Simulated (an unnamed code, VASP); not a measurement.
# Mg32H63 (V_H, layer 3): VASP beside the unnamed code

One calculation is typed for both programs; each brings its own data sets and cutoff. How far apart do they land? The cell is taken from a series of runs on this material, whose earlier steps may have relaxed, scaled, displaced or heated it; both programs get it as it stands.

Method: plane waves, with VASP 6.6.1 beside it; single point at LDA, in the unnamed code.

### 1. The starting structure

The cell holds 95 atoms: 32 Mg and 63 H. Cell: a = 8.958 Å, b = 10.785 Å, c = 22.000 Å, α = 90.0°, β = 90.0°, γ = 90.0°. It derives from MgH2 (MgH2 (Pbcn)), repeated 2×2×1. Vacuum lies along c. Nearest the centre at fractional (0.634, 0.556, 0.591): Mg16 at 1.86 Å, Mg31 at 1.89 Å, Mg21 at 2.02 Å, H73 at 2.50 Å, H93 at 2.60 Å, H68 at 2.68 Å, H90 at 2.68 Å, H76 at 2.68 Å.

### 2. The unnamed code: single point, LDA

The unnamed code runs on its default PAW (the set named soft_2) files.

With cell and atoms fixed, the geometry can't cause a difference; cores, projectors, grids and the points listed under the comparison can.

input.yaml reads:

```yaml
crystal:
  lattice:
    - [8.958144, 0.0, 0.0]
    - [0.0, 10.785244, 0.0]
    - [0.0, 0.0, 22.0]
  atoms:
    - { symbol: Mg, position: [0.27290864, 0.41184818, 0.33171087] }
    - { symbol: Mg, position: [0.50390282, 0.33073686, 0.44319872] }
[... 2 atom lines left out ...]
    - { symbol: Mg, position: [0.25432097, 0.41799897, 0.55638715] }
    - { symbol: Mg, position: [0.52261848, 0.33885126, 0.66688871] }
[... 1 atom line left out ...]
    - { symbol: Mg, position: [0.49435957, 0.16737663, 0.55616513] }
[... 1 atom line left out ...]
    - { symbol: H, position: [0.10245753, 0.31087446, 0.36297944] }
    - { symbol: H, position: [0.35503095, 0.27786844, 0.29206774] }
[... 2 atom lines left out ...]
    - { symbol: H, position: [0.11358816, 0.19373694, 0.48183122] }
    - { symbol: H, position: [0.38449661, 0.19210627, 0.40875567] }
    - { symbol: H, position: [0.14666707, 0.0606802, 0.3632635] }
[... 4 atom lines left out ...]
    - { symbol: H, position: [0.36344578, 0.05364574, 0.5177119] }
    - { symbol: H, position: [0.145149, 0.22068966, 0.7072445] }
[... 4 atom lines left out ...]
    - { symbol: Mg, position: [0.24438528, 0.58061779, 0.44329288] }
[... 1 atom line left out ...]
    - { symbol: Mg, position: [0.25506395, 0.91682931, 0.55661145] }
    - { symbol: Mg, position: [0.52433045, 0.83626194, 0.66842193] }
    - { symbol: Mg, position: [0.22561764, 0.5864834, 0.66821791] }
    - { symbol: Mg, position: [0.49745758, 0.6650787, 0.55688566] }
    - { symbol: H, position: [0.36497104, 0.94203239, 0.40892909] }
[... 7 atom lines left out ...]
    - { symbol: H, position: [0.35317779, 0.93704614, 0.63653732] }
[... 1 atom line left out ...]
    - { symbol: H, position: [0.38768249, 0.80304764, 0.51871217] }
    - { symbol: H, position: [0.10644495, 0.97090597, 0.70801177] }
[... 2 atom lines left out ...]
    - { symbol: H, position: [0.40013183, 0.68502161, 0.6374639] }
[... 7 atom lines left out ...]
    - { symbol: Mg, position: [0.72503901, 0.08787312, 0.66769381] }
[... 1 atom line left out ...]
    - { symbol: H, position: [0.86403405, 0.44194624, 0.40897903] }
[... 1 atom line left out ...]
    - { symbol: H, position: [0.8547984, 0.27747487, 0.29209029] }
[... 1 atom line left out ...]
    - { symbol: H, position: [0.89408464, 0.02740692, 0.2920333] }
[... 1 atom line left out ...]
    - { symbol: H, position: [0.88480001, 0.19201468, 0.40865712] }
    - { symbol: H, position: [0.6466057, 0.06065967, 0.36324242] }
    - { symbol: H, position: [0.85002704, 0.43976904, 0.63545916] }
[... 2 atom lines left out ...]
    - { symbol: H, position: [0.60122657, 0.47463602, 0.7058983] }
[... 1 atom line left out ...]
    - { symbol: H, position: [0.64448492, 0.22351068, 0.70687573] }
[... 2 atom lines left out ...]
    - { symbol: Mg, position: [0.7730876, 0.91154505, 0.3320214] }
    - { symbol: Mg, position: [1.00429984, 0.83027842, 0.4434454] }
    - { symbol: Mg, position: [0.74445275, 0.58068132, 0.44344944] }
    - { symbol: Mg, position: [0.97594789, 0.66169137, 0.33183614] }
[... 1 atom line left out ...]
    - { symbol: Mg, position: [1.02422457, 0.83732754, 0.66822218] }
    - { symbol: Mg, position: [0.72554078, 0.58955148, 0.66700735] }
[... 4 atom lines left out ...]
    - { symbol: H, position: [0.63582697, 0.9441692, 0.48218156] }
[... 1 atom line left out ...]
    - { symbol: H, position: [0.61410071, 0.69393558, 0.4821606] }
    - { symbol: H, position: [0.8845276, 0.69220867, 0.40868146] }
[... 1 atom line left out ...]
    - { symbol: H, position: [0.85320548, 0.93907449, 0.6367894] }
    - { symbol: H, position: [0.61712982, 0.80424281, 0.59171687] }
    - { symbol: H, position: [0.88548005, 0.80424612, 0.51796487] }
[... 1 atom line left out ...]
    - { symbol: H, position: [0.86200259, 0.5545245, 0.51814252] }
    - { symbol: H, position: [0.64716491, 0.72261289, 0.70883658] }
    - { symbol: H, position: [0.89729845, 0.68945885, 0.63682868] }
basis:
  ecutwfc: 420
  xc_grid: 2
hamiltonian:
  xc: lda
kpoints:
  mp_grid: { grid: [2, 2, 1] }
magnetization:
  spin_polarized: true
  initial_magnetization: 1
  spin_locking: { lock_magnetization: hard }
scf:
  occupations: { method: fermi_dirac, width: 0.01 }
  max_iter: 80
output:
  forces: true
  eigenvalues: true
  eigenstates: { localisation: true }
  populations: true
checkpoint:
  write: "../layer3_M1.point.lda.run"
  compress: false
  write_wavefunctions: false
  write_every: 100000
```

Run with:

```sh
> dft run input.yaml --threads 4 --pin off --max-ram 15073MiB --backend cpu --events-out ev --progress --plain --runs-dir out
```

Numbers of over 12 decimals in the logs are rounded to 6 here.

Log:

```text
Engine: dft, aarch64-unknown-linux-gnu
Pseudopotentials: kind: paw
Pseudopotential: Mg, paw, valence charge 10, recommended cutoff 420 eV (normal), Mg.paw
Pseudopotential: H, paw, valence charge 1, recommended cutoff 420 eV (normal), H.paw
Functional definition: SPW92
  exchange = slater_x
  correlation = pw_c
Crystal: 95 atoms, lattice volume = 2125.547 Å³
Basis set: ecut = 420 eV, 41501 PW (Γ), exchange–correlation on 120×150×300 points (8 copies of the dense FFT grid, shifted against one another)
Bands: 287, of which v1, the nominal top of the filled ones, is band 192 counted from 1 (191 counted from 0)
Symmetry: 1 space group operations
Space group: P1 (ITA 1), of the structure as read, at distance tolerance 1.3e-4 Å
Magnetic group: BNS 1.1 (UNI 1), of the structure as read, at distance tolerance 1.3e-4 Å
k-points: 4
Non-local potential: Mg, projectors of the file, l = 0: 3, l = 1: 2, l = 2: 1
Non-local potential: H, projectors of the file, l = 0: 2, l = 1: 1
PAW form: soft (Blöchl's): semilocal exchange-correlation on the pseudo side does not see the compensation charge
PAW frozen core: Mg, regenerated for the run's functional, and the local potential with it (the file was generated under x = pbe(κ = 0.804, μ = 0.219515), c = pbe(β = 0.066725))
PAW one-centre angular grid: Mg, 110 points (default); XC on 64 Gauss nodes
PAW one-centre angular grid: H, 110 points (default); XC on 64 Gauss nodes
Initial density: superposition of atomic densities (neutral atoms: chi_scale 0, normalization atom)
Starting moments: Σ|m| = 1 μB on 95 of 95 sites
Initial wavefunctions: pseudopotential atomic-orbital guess
Functional: x = slater, c = lda
SCF iter   1: F=—  HF=-61867.214764 eV  |F-HF|=—  |Δ(HF+E_count)|=         —  Δρ=2.59e-2 (↑2.56e-2 ↓2.59e-2)  dr2=5.91e1  dr2_m=4.67e-2  M=1.000 μB ∫|m|=1.029 μB  β_m=0.30  ethr=3.10e-3  ⟨swp⟩=8.0  Hψ=10765  notcnv=0  defer=411
preconditioner: auto → Resta (q_TF=auto, 2.050 Å⁻¹)  ε∞=1.9  [insulator: Δε(μ)=0.841 eV  Ē_g=9.722 eV  σ=0.010 eV  W_gap=1.00  n_scr=304 (ndim 8)  ℏωp=9.1 eV  f_vac=0.467  D(μ)=0.00/eV (n_scr^D=0)  ε∞_Penn≈1.9  vacuum switching on, ρ_ref=6.9e-3 e/Å³]
spin=Collinear: Resta preconditioning applied to the charge; magnetization (m = ρ↑ − ρ↓) channel mixes plain (no charge-response kernel on spin).
SCF iter   2: F=—  HF=-61853.968211 eV  |F-HF|=—  |Δ(HF+E_count)|=    1.32e1  Δρ=1.65e-2 (↑1.62e-2 ↓1.65e-2)  dr2=2.51e1  dr2_m=2.66e-2  M=1.000 μB ∫|m|=1.021 μB  β_m=0.58  ethr=3.10e-3  ⟨swp⟩=2.0  Hψ=3089  notcnv=0  defer=700
SCF iter   3: F=—  HF=-61844.597026 eV  |F-HF|=—  |Δ(HF+E_count)|=    9.37e0  Δρ=1.69e-3 (↑1.69e-3 ↓1.62e-3)  dr2=1.24e-1  dr2_m=8.03e-4  M=1.000 μB ∫|m|=1.016 μB  β_m=0.71  ethr=3.10e-3  ⟨swp⟩=2.8  Hψ=3375  notcnv=0  defer=719
SCF iter   4: F=—  HF=-61844.625670 eV  |F-HF|=—  |Δ(HF+E_count)|=   2.86e-2  Δρ=3.84e-4 (↑3.84e-4 ↓3.81e-4)  dr2=2.62e-2  dr2_m=6.94e-5  M=1.000 μB ∫|m|=1.015 μB  β_m=0.71  ethr=3.23e-5  ⟨swp⟩=3.1  Hψ=2955  notcnv=0  defer=719
SCF iter   5: F=—  HF=-61844.624690 eV  |F-HF|=—  |Δ(HF+E_count)|=   9.80e-4  Δρ=1.07e-4 (↑1.07e-4 ↓1.07e-4)  dr2=1.76e-3  dr2_m=4.53e-6  M=1.000 μB ∫|m|=1.014 μB  β_m=0.69  ethr=6.83e-6  ⟨swp⟩=3.8  Hψ=2138  notcnv=0  defer=719
SCF iter   6: F=—  HF=-61844.624903 eV  |F-HF|=—  |Δ(HF+E_count)|=   2.13e-4  Δρ=1.91e-5 (↑1.91e-5 ↓1.90e-5)  dr2=5.76e-5  dr2_m=2.13e-7  M=1.000 μB ∫|m|=1.015 μB  β_m=0.81  ethr=4.60e-7  ⟨swp⟩=2.2  Hψ=2121  notcnv=0  defer=719
SCF iter   7: F=—  HF=-61844.624528 eV  |F-HF|=—  |Δ(HF+E_count)|=   3.75e-4  Δρ=5.66e-6 (↑5.66e-6 ↓5.64e-6)  dr2=6.78e-6  dr2_m=2.72e-8  M=1.000 μB ∫|m|=1.014 μB  β_m=0.78  ethr=1.50e-8  ⟨swp⟩=2.0  Hψ=2798  notcnv=0  defer=719
SCF iter   8: F=—  HF=-61844.624528 eV  |F-HF|=—  |Δ(HF+E_count)|=   2.67e-7  Δρ=1.69e-6 (↑1.69e-6 ↓1.60e-6)  dr2=6.39e-7  dr2_m=2.41e-9  M=1.000 μB ∫|m|=1.014 μB  β_m=0.75  ethr=1.77e-9  ⟨swp⟩=2.0  Hψ=2068  notcnv=0  defer=719
iter 9 did not close the SCF: its close was put off for the exchange–correlation potential of the local minority spin (scf_convergence_deferred on its scf_iter line)
SCF iter   9: F=-61844.624528 eV  HF=-61844.624528 eV  |F-HF|=1.87e-9  |Δ(HF+E_count)|=   1.09e-8  Δρ=3.25e-7 (↑3.25e-7 ↓3.21e-7)  dr2=1.37e-8  dr2_m=1.31e-10  M=1.000 μB ∫|m|=1.014 μB  β_m=0.74  ethr=2.61e-11  ⟨swp⟩=21.6  Hψ=16028  notcnv=0
SCF iter  10: F=-61844.624528 eV  HF=-61844.624528 eV  |F-HF|=4.95e-10  |Δ(HF+E_count)|=   5.38e-9  Δρ=8.77e-8 (↑8.10e-8 ↓8.77e-8)  dr2=7.42e-10  dr2_m=1.31e-11  M=1.000 μB ∫|m|=1.014 μB  ethr=3.57e-12  ⟨swp⟩=1.0  Hψ=4784  notcnv=0
SCF 1 converged in 10 iterations: F = -61844.624528 eV  dr2 = 7.42e-10
  greatest PAW one-centre occupation: 1.000 electrons in one spin orbital (limit 2), on the Mg atom at site 78 (counted from 0), in its partial waves of l = 1
SCF converged after 10 iterations
[...]
k-point 3 ↓: bands = [... 188 lower, -2.3951, -2.3935, -2.3910, 0.2039, 1.6306, 1.6336, 1.6477, 1.6709, ... 91 higher]
--- Löwdin populations: 95 sites ---
  site symbol       q [e]    m [muB]
     0     Mg      8.6028     0.0003
     1     Mg      8.5952     0.0018
     2     Mg      8.5930     0.0003
     3     Mg      8.6031     0.0000
     4     Mg      8.5930     0.0004
     5     Mg      8.6038     0.0017
     6     Mg      8.6036     0.0015
     7     Mg      8.5942     0.0008
     8      H      1.6739     0.0016
     9      H      1.6546     0.0002
    10      H      1.6194    -0.0000
    11      H      1.6600     0.0002
    12      H      1.6193     0.0001
    13      H      1.6606     0.0003
    14      H      1.6743     0.0001
    15      H      1.6549     0.0003
    16      H      1.6537     0.0008
    17      H      1.6746     0.0006
    18      H      1.6603     0.0004
    19      H      1.6165     0.0034
    20      H      1.6609     0.0000
    21      H      1.6213     0.0003
    22      H      1.6545     0.0013
    23      H      1.6736     0.0004
[...]
87      H      1.6543     0.0007
    88      H      1.6539     0.0024
    89      H      1.6654     0.0167
    90      H      1.6600     0.0006
    91      H      1.6190     0.0024
    92      H      1.6545     0.0113
    93      H      1.6222     0.0022
    94      H      1.6529     0.0102
  spilling = 0.008933 (of n_electrons = 383.000000)
```

Run time: 2.5 min. Hardware: 4 threads of Arm Neoverse V2, shared host; peak memory 9.6 GiB.

### 3. VASP: single point, LDA

The same cell, functional (in two slightly different forms), mesh and smearing now go to VASP, with its own data sets and cutoff.

Lines of VASP's logs that name or quote its potential files are left out.

INCAR reads:

```
SYSTEM = Mg32H63
PREC = Accurate
ENCUT = 400
EDIFF = 1E-05
NELM = 100
ISMEAR = -1
SIGMA = 0.01
LREAL = Auto
ALGO = Fast
GGA = CA
NBANDS = 130
ISPIN = 2
MAGMOM = 0 0 0 0 0 0 0 0 0 0 0 0 0 0 0 0.02 0 0 0 0 0.01 0 0 0 -0 0 0 0 0 0 0.02 0 0 0 -0 0 0 0 0 0 0 0 -0 0 0 -0 0 0 0 0 0 0 0 0 0 0 0 0 0 0 0.01 0 0.01 0 0 -0 -0 0 0 0 0 -0 0.01 0.01 0 0.01 0 0 0 0 0 -0 0 0 0 0 0 0 0 0.01 0 0 0.01 -0 0.01
LORBIT = 11
LWAVE = .FALSE.
LCHARG = .FALSE.
ISIF = 2
NUPDOWN = 1
```

POSCAR reads:

```
Mg32H63
1.0
    8.9581440000      0.0000000000      0.0000000000
    0.0000000000     10.7852440000      0.0000000000
    0.0000000000      0.0000000000     22.0000000000
Mg H
32 63
Direct
    0.2729086370      0.4118481763      0.3317108698
    0.5039028238      0.3307368611      0.4431987155
[... 2 atom lines left out ...]
    0.2543209701      0.4179989658      0.5563871501
    0.5226184849      0.3388512606      0.6668887093
[... 1 atom line left out ...]
    0.4943595653      0.1673766325      0.5561651318
[... 1 atom line left out ...]
    0.5044927351      0.8302206088      0.4436981008
    0.2443852806      0.5806177851      0.4432928846
[... 2 atom lines left out ...]
    0.5243304549      0.8362619358      0.6684219342
    0.2256176382      0.5864834013      0.6682179139
    0.4974575842      0.6650787014      0.5568856552
[... 4 atom lines left out ...]
    0.7555704175      0.4157205996      0.5557998528
    0.0232550112      0.3364044420      0.6677377272
[... 4 atom lines left out ...]
    0.7444527526      0.5806813217      0.4434494394
[... 1 atom line left out ...]
    0.7546427913      0.9177947087      0.5568476705
    0.0242245739      0.8373275424      0.6682221824
    0.7255407815      0.5895514842      0.6670073494
    0.9936368441      0.6680057675      0.5568964950
    0.3644316148      0.4425107045      0.4085336288
[... 7 atom lines left out ...]
    0.3497272248      0.4368757199      0.6368415490
[... 1 atom line left out ...]
    0.3853456076      0.3041772194      0.5176978867
    0.1015711882      0.4713912355      0.7075869485
[... 2 atom lines left out ...]
    0.3970375904      0.1877568783      0.6361231657
[... 7 atom lines left out ...]
    0.3843395635      0.6924667026      0.4088724609
[... 1 atom line left out ...]
    0.3531777879      0.9370461449      0.6365373233
[... 1 atom line left out ...]
    0.3876824939      0.8030476409      0.5187121732
[... 1 atom line left out ...]
    0.3637350076      0.5537805785      0.5176444696
[... 1 atom line left out ...]
    0.4001318308      0.6850216080      0.6374639039
    0.1345711545      0.5566017328      0.5910392685
    0.8640340479      0.4419462398      0.4089790261
[... 2 atom lines left out ...]
    0.6338988893      0.4451592702      0.4825395778
[... 1 atom line left out ...]
    0.6137777436      0.1945045758      0.4818539794
[... 2 atom lines left out ...]
    0.8500270387      0.4397690427      0.6354591611
    0.6133925898      0.3067849497      0.5901978262
    0.8861224587      0.3032415250      0.5173676720
    0.6012265737      0.4746360167      0.7058983046
[... 1 atom line left out ...]
    0.6444849195      0.2235106775      0.7068757264
    0.8960319934      0.1889025522      0.6362885563
[... 4 atom lines left out ...]
    0.6358269734      0.9441691978      0.4821815590
[... 1 atom line left out ...]
    0.6141007117      0.6939355841      0.4821605996
    0.8845275988      0.6922086656      0.4086814587
[... 1 atom line left out ...]
    0.8532054806      0.9390744882      0.6367894027
    0.6171298227      0.8042428124      0.5917168665
    0.8854800471      0.8042461163      0.5179648656
[... 1 atom line left out ...]
    0.8620025853      0.5545244951      0.5181425196
    0.6471649068      0.7226128939      0.7088365837
    0.8972984515      0.6894588498      0.6368286838
```

KPOINTS reads:

```
Automatic mesh
0
Gamma
2 2 1
0 0 0
```

Potentials, in the order of the species: Mg and H (LDA family, release 64).

Run with:

```sh
> export OMP_NUM_THREADS=5
> mpirun -np 1 vasp_std
```

Log:

```text
[banner, memory and clock lines left out]
running    1 mpi-ranks, on    1 nodes
[...]
Offloading initialized ...    1 GPUs detected
[...]
LDA part: xc-table for (Slater(with rela. corr.)+CA(PZ))
 , standard interpolation
 POSCAR, INCAR and KPOINTS ok, starting setup
[...]
entering main loop
       N       E                     dE             d eps       ncg     rms          rms(c)
DAV:   1     0.199040939962E+03    0.19904E+03   -0.31573E+04  2080   0.558E+02
DAV:   2    -0.257816863251E+03   -0.45686E+03   -0.42754E+03  2720   0.115E+02
DAV:   3    -0.311454871375E+03   -0.53638E+02   -0.53043E+02  2664   0.399E+01
DAV:   4    -0.312776655307E+03   -0.13218E+01   -0.13204E+01  2728   0.671E+00
[...]
RMM:  20    -0.287508063135E+03   -0.75240E-04   -0.52597E-06  2213   0.270E-03    0.142E-03
RMM:  21    -0.287508143718E+03   -0.80583E-04   -0.47032E-06  2384   0.237E-03    0.671E-04
RMM:  22    -0.287508147765E+03   -0.40467E-05   -0.22277E-07  1732   0.109E-03
   1 F= -.28750815E+03 E0= -.28750815E+03  d E =-.632709E-11  mag=     1.0008
```

Hardware: 1 × NVIDIA H100 80GB HBM3 (shared with other runs) with 1 MPI rank × 5 threads of AMD EPYC 7R13 (Zen 3), shared host.

Parts of OUTCAR (step 3):

```text
  FREE ENERGIE OF THE ION-ELECTRON SYSTEM (eV)
  ---------------------------------------------------
  free  energy   TOTEN  =      -287.5081477648 eV

  energy  without entropy=     -287.5081477648  energy(sigma->0) =     -287.50814776

 magnetization (x)
# of ion       s       p       d       tot
------------------------------------------
    1        0.000   0.000   0.000   0.000
    2        0.000   0.001   0.000   0.001
    3        0.000   0.000   0.000   0.000
    4       -0.000   0.000   0.000   0.000
    5        0.000   0.000   0.000   0.000
    6        0.001   0.000   0.001   0.002
    7        0.000   0.000   0.000   0.001
    8        0.000   0.001   0.000   0.001
    9        0.000   0.000   0.000   0.000
   10        0.000   0.000   0.000   0.001
   11        0.000   0.001   0.000   0.002
   12        0.000   0.000   0.000   0.000
   13        0.000   0.000   0.000   0.001
[...]
--------------------------------------------------
tot          0.128   0.066   0.014   0.209
```

The gap is read on the k-mesh alone, so it is an upper bound where the band edges lie off the mesh.

### 4. Differences

Known differences besides the potentials themselves: VASP starts from the moments at which the unnamed code ended; the two LDA forms differ slightly; the data sets hold 383 valence electrons in the unnamed code (default PAW (the set named soft_2) files) and 127 in VASP; the cutoff is 420 eV in the unnamed code and 400 eV in VASP (PREC = Accurate, projectors in real space); VASP's log shows a relativistic correction to its local exchange, the unnamed code's none. Total energies have different zeros and are not compared.

Compared:

| quantity | unnamed code | VASP | difference |
| --- | --- | --- | --- |
| total moment, fixed by the input (μB) | 1.00 | 1.00 | 0.00 |

Forces on 8 of the 95 atoms, those with the largest forces and the largest differences (eV/Å; atoms numbered as in POSCAR):

```csv
atom,"unnamed code x, y, z","VASP x, y, z"
Mg1,"0.026, 0.016, 0.098","0.023, 0.020, 0.121"
Mg7,"-0.030, -0.007, -0.102","-0.029, -0.008, -0.123"
Mg17,"0.022, 0.016, 0.099","0.019, 0.020, 0.121"
Mg20,"-0.023, 0.015, 0.099","-0.020, 0.017, 0.122"
Mg22,"0.021, -0.011, -0.102","0.017, -0.014, -0.125"
Mg23,"-0.021, -0.008, -0.096","-0.018, -0.011, -0.119"
Mg28,"-0.021, 0.013, 0.102","-0.017, 0.014, 0.125"
Mg30,"0.018, -0.015, -0.103","0.015, -0.017, -0.125"
```

The forces differ by 5.6 meV/Å r.m.s., which is 15.1 % of the r.m.s. force of 0.04 eV/Å (both taken over all components).

### 5. Results

- r.m.s. force difference (single point, LDA): 5.6 meV/Å

The r.m.s. force difference is 5.6 meV/Å (single point, LDA), within the 12 meV/Å picked in this series as the mark of a large difference. Such differences can come from data sets, numerical settings and the points named under the comparisons, not from the functional's error against experiment.

[Lines on the potential files, build, host, timing and source positions are cut from VASP's logs without a mark.]

[Logs are printed without paths, hosts, clocks, repeated set-up lines and the standing remarks that a program may print on its own settings, such as how far it seeks lower states.]

[Hosts, paths, dates, database ids (printed as entryN), source tags and the programs' standing remarks are cut or masked in the printed files.]
